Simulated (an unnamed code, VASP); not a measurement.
# WS2 in two plane-wave programs, part 3 of 3

Wanted: the spread between two codes on one cell, functional and k mesh. The cell is taken from a series of runs on this material, whose earlier steps may have relaxed, scaled, displaced or heated it; both programs get it as it stands.

VASP 6.6.1 and the unnamed code.

So far: Set-up; the unnamed code: zone-centre phonons, LDA; VASP: zone-centre phonons, LDA.

### Step 3. VASP: zone-centre phonons, LDA (continued)

Level of this step: LDA, no spin polarisation; plane waves and PAW (W, S) (VASP).

Numbers of over 12 decimals in the logs are rounded to 6 here.

Parts of OUTCAR (step 3):

```text
ion  position               nearest neighbor table
   1  0.333  0.667  0.250-   4 2.39   6 2.39   4 2.39   6 2.39   4 2.39   6 2.39
   2  0.667  0.333  0.750-   3 2.39   5 2.39   3 2.39   5 2.39   3 2.39   5 2.39
   3  0.333  0.667  0.621-   2 2.39   2 2.39   2 2.39
   4  0.667  0.333  0.121-   1 2.39   1 2.39   1 2.39
   5  0.333  0.667  0.879-   2 2.39   2 2.39   2 2.39
   6  0.667  0.333  0.379-   1 2.39   1 2.39   1 2.39

  LATTYP: Found a hexagonal cell.
 ALAT       =     3.1266346680
 C/A-ratio  =     3.8920285513

 Subroutine GETGRP returns: Found 24 space group operations
 (whereof 12 operations were pure point group operations)

The static configuration has the point symmetry D_3d.
 The point group associated with its full space group is D_6h.

 Found     14 irreducible k-points:

   k-points           NKPTS =     14   k-points in BZ     NKDIM =     14   number of bands    NBANDS=     24

   dimension x,y,z NGX =    28 NGY =   28 NGZ =   98
   dimension x,y,z NGXF=    56 NGYF=   56 NGZF=  196

   ENCUT  =  600.0 eV  44.10 Ry    6.64 a.u.   6.24  6.24 24.30*2*pi/ulx,y,z

   NELECT =      36.0000    total number of electrons

 k-points in reciprocal lattice and weights: Automatic mesh
   0.00000000  0.00000000  0.00000000       0.014
   0.16666667  0.00000000  0.00000000       0.083
   0.33333333  0.00000000  0.00000000       0.083
   0.50000000 -0.00000000  0.00000000       0.042
   0.16666667  0.16666667  0.00000000       0.083
   0.33333333  0.16666667  0.00000000       0.167
   0.33333333  0.33333333  0.00000000       0.028
   0.00000000  0.00000000  0.50000000       0.014
   0.16666667  0.00000000  0.50000000       0.083
[...]
0.33333333  0.16666667  0.50000000       0.167
   0.33333333  0.33333333  0.50000000       0.028

 average (electrostatic) potential at core
       1 -39.8724       2 -39.8724       3 -85.8541       4 -85.8541       5 -85.8541
       6 -85.8541

  Total       -0.2518322     -0.2518322     -0.4231005      0.0000000      0.0000000     -0.0000000
  in kB       -3.9163710     -3.9163710     -6.5798510      0.0000000      0.0000000     -0.0000000
  external PRESSURE =      -4.8041976 kB  Pullay stress =       0.0000000 kB

  energy-cutoff  :      600.00
  volume of cell :      103.02
      direct lattice vectors                 reciprocal lattice vectors
     3.126634668  0.000000000  0.000000000     0.319832698  0.184655494  0.000000000
    -1.563317334  2.707745051  0.000000000     0.000000000  0.369310988  0.000000000
     0.000000000  0.000000000 12.168951397     0.000000000  0.000000000  0.082176349

 POSITION                                       TOTAL-FORCE (eV/Angst)
 -----------------------------------------------------------------------------------
     -0.00000      1.80516      3.04224         0.000000      0.000000      0.000000
      1.56332      0.90258      9.12671         0.000000     -0.000000      0.000000
     -0.00000      1.80516      7.56136         0.000000     -0.000000      0.062891
      1.56332      0.90258      1.47689        -0.000000      0.000000      0.062891
     -0.00000      1.80516     10.69207         0.000000     -0.000000     -0.062891
[...]
2     0.00000     0.39284     0.00000
    3    -0.00000     0.00000     0.27843

 Eigenvectors and eigenvalues of the dynamical matrix
 ----------------------------------------------------

   1 f  =   13.257071 THz    83.296636 2PiTHz  442.208299 cm-1    54.826817 meV
             X         Y         Z           dx          dy          dz
     -0.000000  1.805163  3.042238     0.000000    0.000000   -0.353206
      1.563317  0.902582  9.126714     0.000000   -0.000000    0.353206
     -0.000000  1.805163  7.561362    -0.000000    0.000000   -0.433154
      1.563317  0.902582  1.476886    -0.000000   -0.000000    0.433154
     -0.000000  1.805163 10.692065    -0.000000    0.000000   -0.433154
      1.563317  0.902582  4.607590    -0.000000   -0.000000    0.433154

   2 f  =   13.121700 THz    82.446070 2PiTHz  437.692785 cm-1    54.266965 meV
             X         Y         Z           dx          dy          dz
     -0.000000  1.805163  3.042238    -0.000000   -0.000000    0.359569
      1.563317  0.902582  9.126714     0.000000   -0.000000    0.359569
     -0.000000  1.805163  7.561362    -0.000000    0.000000   -0.430529
      1.563317  0.902582  1.476886     0.000000    0.000000   -0.430529
     -0.000000  1.805163 10.692065    -0.000000    0.000000   -0.430529
      1.563317  0.902582  4.607590     0.000000    0.000000   -0.430529

   3 f  =   12.769877 THz    80.235503 2PiTHz  425.957244 cm-1    52.811944 meV
             X         Y         Z           dx          dy          dz
     -0.000000  1.805163  3.042238     0.000000   -0.000000    0.000000
      1.563317  0.902582  9.126714     0.000000    0.000000   -0.000000
     -0.000000  1.805163  7.561362    -0.000000   -0.000000   -0.500000
      1.563317  0.902582  1.476886     0.000000    0.000000   -0.500000
     -0.000000  1.805163 10.692065    -0.000000   -0.000000    0.500000
      1.563317  0.902582  4.607590    -0.000000    0.000000    0.500000

   4 f  =   12.674033 THz    79.633298 2PiTHz  422.760233 cm-1    52.415565 meV
             X         Y         Z           dx          dy          dz
     -0.000000  1.805163  3.042238    -0.000000   -0.000000    0.000000
      1.563317  0.902582  9.126714    -0.000000   -0.000000    0.000000
     -0.000000  1.805163  7.561362     0.000000    0.000000    0.500000
      1.563317  0.902582  1.476886     0.000000    0.000000   -0.500000
     -0.000000  1.805163 10.692065     0.000000    0.000000   -0.500000
      1.563317  0.902582  4.607590     0.000000    0.000000    0.500000

   5 f  =   10.756795 THz    67.586934 2PiTHz  358.808050 cm-1    44.486508 meV
             X         Y         Z           dx          dy          dz
     -0.000000  1.805163  3.042238     0.000002   -0.357093   -0.000000
      1.563317  0.902582  9.126714    -0.000002    0.357093    0.000000
     -0.000000  1.805163  7.561362     0.000003   -0.431558   -0.000000
      1.563317  0.902582  1.476886    -0.000003    0.431558    0.000000
     -0.000000  1.805163 10.692065     0.000003   -0.431558   -0.000000
      1.563317  0.902582  4.607590    -0.000003    0.431558   -0.000000

   6 f  =   10.756795 THz    67.586934 2PiTHz  358.808050 cm-1    44.486508 meV
             X         Y         Z           dx          dy          dz
     -0.000000  1.805163  3.042238     0.357093    0.000002    0.000000
      1.563317  0.902582  9.126714    -0.357093   -0.000002   -0.000000
     -0.000000  1.805163  7.561362     0.431558    0.000003    0.000000
      1.563317  0.902582  1.476886    -0.431558   -0.000003   -0.000000
     -0.000000  1.805163 10.692065     0.431558    0.000003   -0.000000
      1.563317  0.902582  4.607590    -0.431558   -0.000003    0.000000

   7 f  =   10.752437 THz    67.559553 2PiTHz  358.662686 cm-1    44.468486 meV
             X         Y         Z           dx          dy          dz
     -0.000000  1.805163  3.042238     0.000004   -0.359599   -0.000000
      1.563317  0.902582  9.126714     0.000004   -0.359599   -0.000000
     -0.000000  1.805163  7.561362    -0.000005    0.430516    0.000000
      1.563317  0.902582  1.476886    -0.000005    0.430516    0.000000
     -0.000000  1.805163 10.692065    -0.000005    0.430516    0.000000
      1.563317  0.902582  4.607590    -0.000005    0.430516   -0.000000

   8 f  =   10.752437 THz    67.559553 2PiTHz  358.662686 cm-1    44.468486 meV
             X         Y         Z           dx          dy          dz
     -0.000000  1.805163  3.042238     0.359599    0.000004    0.000000
      1.563317  0.902582  9.126714     0.359599    0.000004   -0.000000
     -0.000000  1.805163  7.561362    -0.430516   -0.000005    0.000000
      1.563317  0.902582  1.476886    -0.430516   -0.000005   -0.000000
     -0.000000  1.805163 10.692065    -0.430516   -0.000005   -0.000000
      1.563317  0.902582  4.607590    -0.430516   -0.000005    0.000000

   9 f  =    9.027842 THz    56.723607 2PiTHz  301.136410 cm-1    37.336140 meV
             X         Y         Z           dx          dy          dz
     -0.000000  1.805163  3.042238    -0.000000    0.000000    0.000000
      1.563317  0.902582  9.126714    -0.000000    0.000000    0.000000
     -0.000000  1.805163  7.561362     0.000001   -0.500000    0.000000
      1.563317  0.902582  1.476886     0.000001   -0.500000    0.000000
     -0.000000  1.805163 10.692065    -0.000001    0.500000    0.000000
      1.563317  0.902582  4.607590    -0.000001    0.500000    0.000000

  10 f  =    9.027842 THz    56.723607 2PiTHz  301.136410 cm-1    37.336140 meV
             X         Y         Z           dx          dy          dz
     -0.000000  1.805163  3.042238     0.000000    0.000000    0.000000
      1.563317  0.902582  9.126714    -0.000000    0.000000   -0.000000
     -0.000000  1.805163  7.561362     0.500000    0.000001    0.000000
      1.563317  0.902582  1.476886     0.500000    0.000001   -0.000000
     -0.000000  1.805163 10.692065    -0.500000   -0.000001   -0.000000
      1.563317  0.902582  4.607590    -0.500000   -0.000001    0.000000

  11 f  =    8.938860 THz    56.164515 2PiTHz  298.168279 cm-1    36.968138 meV
             X         Y         Z           dx          dy          dz
     -0.000000  1.805163  3.042238    -0.000000    0.000000    0.000000
      1.563317  0.902582  9.126714    -0.000000   -0.000000    0.000000
     -0.000000  1.805163  7.561362     0.000002    0.500000    0.000000
      1.563317  0.902582  1.476886    -0.000002   -0.500000    0.000000
     -0.000000  1.805163 10.692065    -0.000002   -0.500000   -0.000000
      1.563317  0.902582  4.607590     0.000002    0.500000    0.000000

  12 f  =    8.938860 THz    56.164515 2PiTHz  298.168279 cm-1    36.968138 meV
             X         Y         Z           dx          dy          dz
     -0.000000  1.805163  3.042238    -0.000000   -0.000000   -0.000000
      1.563317  0.902582  9.126714    -0.000000   -0.000000   -0.000000
     -0.000000  1.805163  7.561362     0.500000   -0.000002   -0.000000
      1.563317  0.902582  1.476886    -0.500000    0.000002    0.000000
     -0.000000  1.805163 10.692065    -0.500000    0.000002   -0.000000
      1.563317  0.902582  4.607590     0.500000   -0.000002   -0.000000

  13 f  =    1.283483 THz     8.064360 2PiTHz   42.812376 cm-1     5.308056 meV
             X         Y         Z           dx          dy          dz
     -0.000000  1.805163  3.042238    -0.000000   -0.000000    0.612573
      1.563317  0.902582  9.126714     0.000000   -0.000000   -0.612573
     -0.000000  1.805163  7.561362     0.000000   -0.000000   -0.249754
      1.563317  0.902582  1.476886    -0.000000   -0.000000    0.249754
     -0.000000  1.805163 10.692065     0.000000   -0.000000   -0.249754
      1.563317  0.902582  4.607590    -0.000000    0.000000    0.249754
    [... 43 further lines ...]
     -0.000000  1.805163 10.692065    -0.000000    0.000000   -0.254254
      1.563317  0.902582  4.607590    -0.000000    0.000000   -0.254254

 MACROSCOPIC STATIC DIELECTRIC TENSOR IONIC CONTRIBUTION
 ------------------------------------------------------
           0.096408     0.000000     0.000000
           0.000000     0.096408    -0.000000
           0.000000    -0.000000     0.032523
 ------------------------------------------------------

 ELASTIC MODULI CONTR FROM IONIC RELAXATION (kBar)
 Direction    XX          YY          ZZ          XY          YZ          ZX
 --------------------------------------------------------------------------------
 XX        -528.4043   -349.2931  -1132.8835      0.0000     -0.0000     -0.0000
 YY        -349.2931   -528.4043  -1132.8835     -0.0000      0.0000      0.0000
 ZZ       -1132.8835  -1132.8835  -2924.5273      0.0000      0.0000     -0.0000
 XY           0.0000     -0.0000      0.0000    -89.5556      0.0000      0.0000
 YZ           0.0000      0.0000      0.0000      0.0000  -1543.9628     -0.0000
 ZX          -0.0000      0.0000     -0.0000     -0.0000     -0.0000  -1292.2990
 --------------------------------------------------------------------------------

 PIEZOELECTRIC TENSOR IONIC CONTR  for field in x, y, z        (C/m^2)
          XX          YY          ZZ          XY          YZ          ZX
  --------------------------------------------------------------------------------
  x     0.00000    -0.00000    -0.00000    -0.00000    -0.00000     0.00000
  y     0.00000    -0.00000     0.00000     0.00000     0.00000    -0.00000
  z    -0.00000    -0.00000     0.00000    -0.00000     0.00000     0.00000
```

### Step 4. Comparison

Known differences besides the potentials themselves: the two LDA forms differ slightly; fixed occupations in the unnamed code, narrow Gaussian smearing in VASP; VASP's response is taken on the typed mesh, the unnamed code refines its own for the field response alone; the data sets hold 52 valence electrons in the unnamed code (on its default PAW (the set named soft_2) files) and 36 in VASP; the cutoff is 260 eV in the unnamed code and 600 eV in VASP; VASP's log shows a relativistic correction to its local exchange, the unnamed code's none; the unnamed code's log warns that its cutoff lies below the recommended one. Total energies have different zeros and are not compared.

Compared:

```csv
quantity,unnamed code,VASP,difference
ε∞ xx,14.05,14.59,-3.69 %
ε∞ yy,14.05,14.59,-3.69 %
ε∞ zz,6.79,6.87,-1.05 %
Born charge of W1 (mean of the diagonal) (e),-0.65,-0.71,+0.05
Born charge of S3 (mean of the diagonal) (e),0.33,0.35,-0.03
optical mode 1 to 2 (cm⁻¹),28.3,28.3,0.0
optical mode 3 (cm⁻¹),44.8,42.8,+2.0
optical mode 4 to 5 (cm⁻¹),295.3,298.2,-0.96 %
optical mode 6 to 7 (cm⁻¹),297.8,301.1,-1.11 %
optical mode 8 to 11 (cm⁻¹),355.2,358.7,-0.96 %
optical mode 12 (cm⁻¹),416.9,422.8,-1.38 %
optical mode 13 (cm⁻¹),421.0,426.0,-1.17 %
optical mode 14 (cm⁻¹),435.1,437.7,-0.59 %
optical mode 15 (cm⁻¹),438.7,442.2,-0.79 %
```

Modes are paired by rising frequency, not by their patterns, so a pair may set unlike modes beside each other; they are those without the splitting of longitudinal modes.

### Step 5. What came out

```json
{
 "r.m.s. difference of the optical zone-centre modes, each program's sorted by frequency (zone-centre phonons, LDA)": "3.4 cm⁻¹",
 "difference in ε∞ xx (zone-centre phonons, LDA)": "-3.7 %"
}
```

In words: The r.m.s. difference of the optical zone-centre modes, each program's sorted by frequency is 3.4 cm⁻¹ (zone-centre phonons, LDA). The data sets hold unlike numbers of valence electrons (52 in the unnamed code and 36 in VASP), so part of the differences may come from the potentials. Among the rows given in per cent, the largest difference of the zone-centre phonons, LDA pair is in ε∞ xx, -3.7 %. 3 further pairs of this series are not shown here. Such differences can come from data sets, numerical settings and the points named under the comparisons, not from the functional's error against experiment.

Run times and hardware (LDA, WS2, 6 atoms, k-mesh 6×6×2), on shared hosts:

| program | run | cutoff | hardware | wall time |
| --- | --- | --- | --- | --- |
| VASP | DFPT phonons and dielectric response | 600 eV | 2 MPI ranks of Intel Xeon Platinum 8581C at 2.30GHz (Emerald Rapids) | not given |
| unnamed code | DFPT phonons | 260 eV | 8 threads of Arm Neoverse V2 | 17 s |

[Lines on the potential files, build, host, timing and source positions are cut from VASP's logs without a mark.]

[Logs are printed without paths, hosts, clocks, repeated set-up lines and the standing remarks that a program may print on its own settings, such as how far it seeks lower states.]

[Hosts, paths, dates, database ids (printed as entryN), source tags and the programs' standing remarks are cut or masked in the printed files.]

[VASP runs that did not converge can be left out without a line of their own.]
